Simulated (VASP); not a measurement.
# TiRe: single point with r2SCAN

TiRe:

```
CELL_PARAMETERS angstrom
3.04012 0.00000 0.00000
0.00000 3.04012 0.00000
0.00000 0.00000 3.04012
ATOMIC_POSITIONS crystal
Ti 0.50000 0.50000 0.50000
Re 0.00000 0.00000 0.00000
```

This cell differs from its parent crystal: volume scaled by 0.94.

```json
{
 "Program": "VASP 6.6.1",
 "Task": "single point",
 "Functional": "r2SCAN",
 "Potentials or basis": "VASP PAW PBE potentials, release 64 (Ti_sv, Re)",
 "Cutoff": "520 eV",
 "k mesh": "14 × 14 × 14",
 "Occupations": "gaussian, width 0.1 eV",
 "Spin": "no spin polarisation",
 "Dipole correction": "no",
 "Further INCAR settings": "ALGO = Normal; EDIFF = 1e-06; NBANDS = 16"
}
```

```yaml
Pressure: 17.9 GPa
```

Levels at points of the mesh, in eV from the Fermi level:
| k point | band 6 | band 7 | band 8 | band 9 | band 10 | band 11 | band 12 | band 13 | band 14 | band 15 |
| --- | --- | --- | --- | --- | --- | --- | --- | --- | --- | --- |
| (0.00, 0.00, 0.00) | -4.77 | -4.77 | -0.01 | -0.01 | -0.01 | 3.48 | 3.48 | 5.47 | 5.47 | 5.47 |
| (0.50, 0.00, 0.00) | -2.72 | -2.71 | -0.29 | -0.29 | -0.07 | 1.69 | 1.69 | 1.71 | 3.12 | 4.32 |
| (0.50, 0.50, 0.00) | -4.84 | -2.28 | -2.28 | 1.89 | 1.89 | 2.99 | 3.59 | 3.69 | 4.38 | 6.14 |
| (0.50, 0.50, 0.50) | -2.87 | -2.87 | -0.72 | -0.72 | -0.72 | 3.75 | 3.75 | 4.48 | 4.48 | 9.34 |

Run time: 4.8 min on 1 thread of Oxide Virtual Turin-like Processor, on a shared host, peak memory 0.16 GiB.

Caveat: the PAW data sets were made with another functional, which shifts forces and pressure a little; spin-orbit coupling is left out, which moves the levels of the heavy elements.
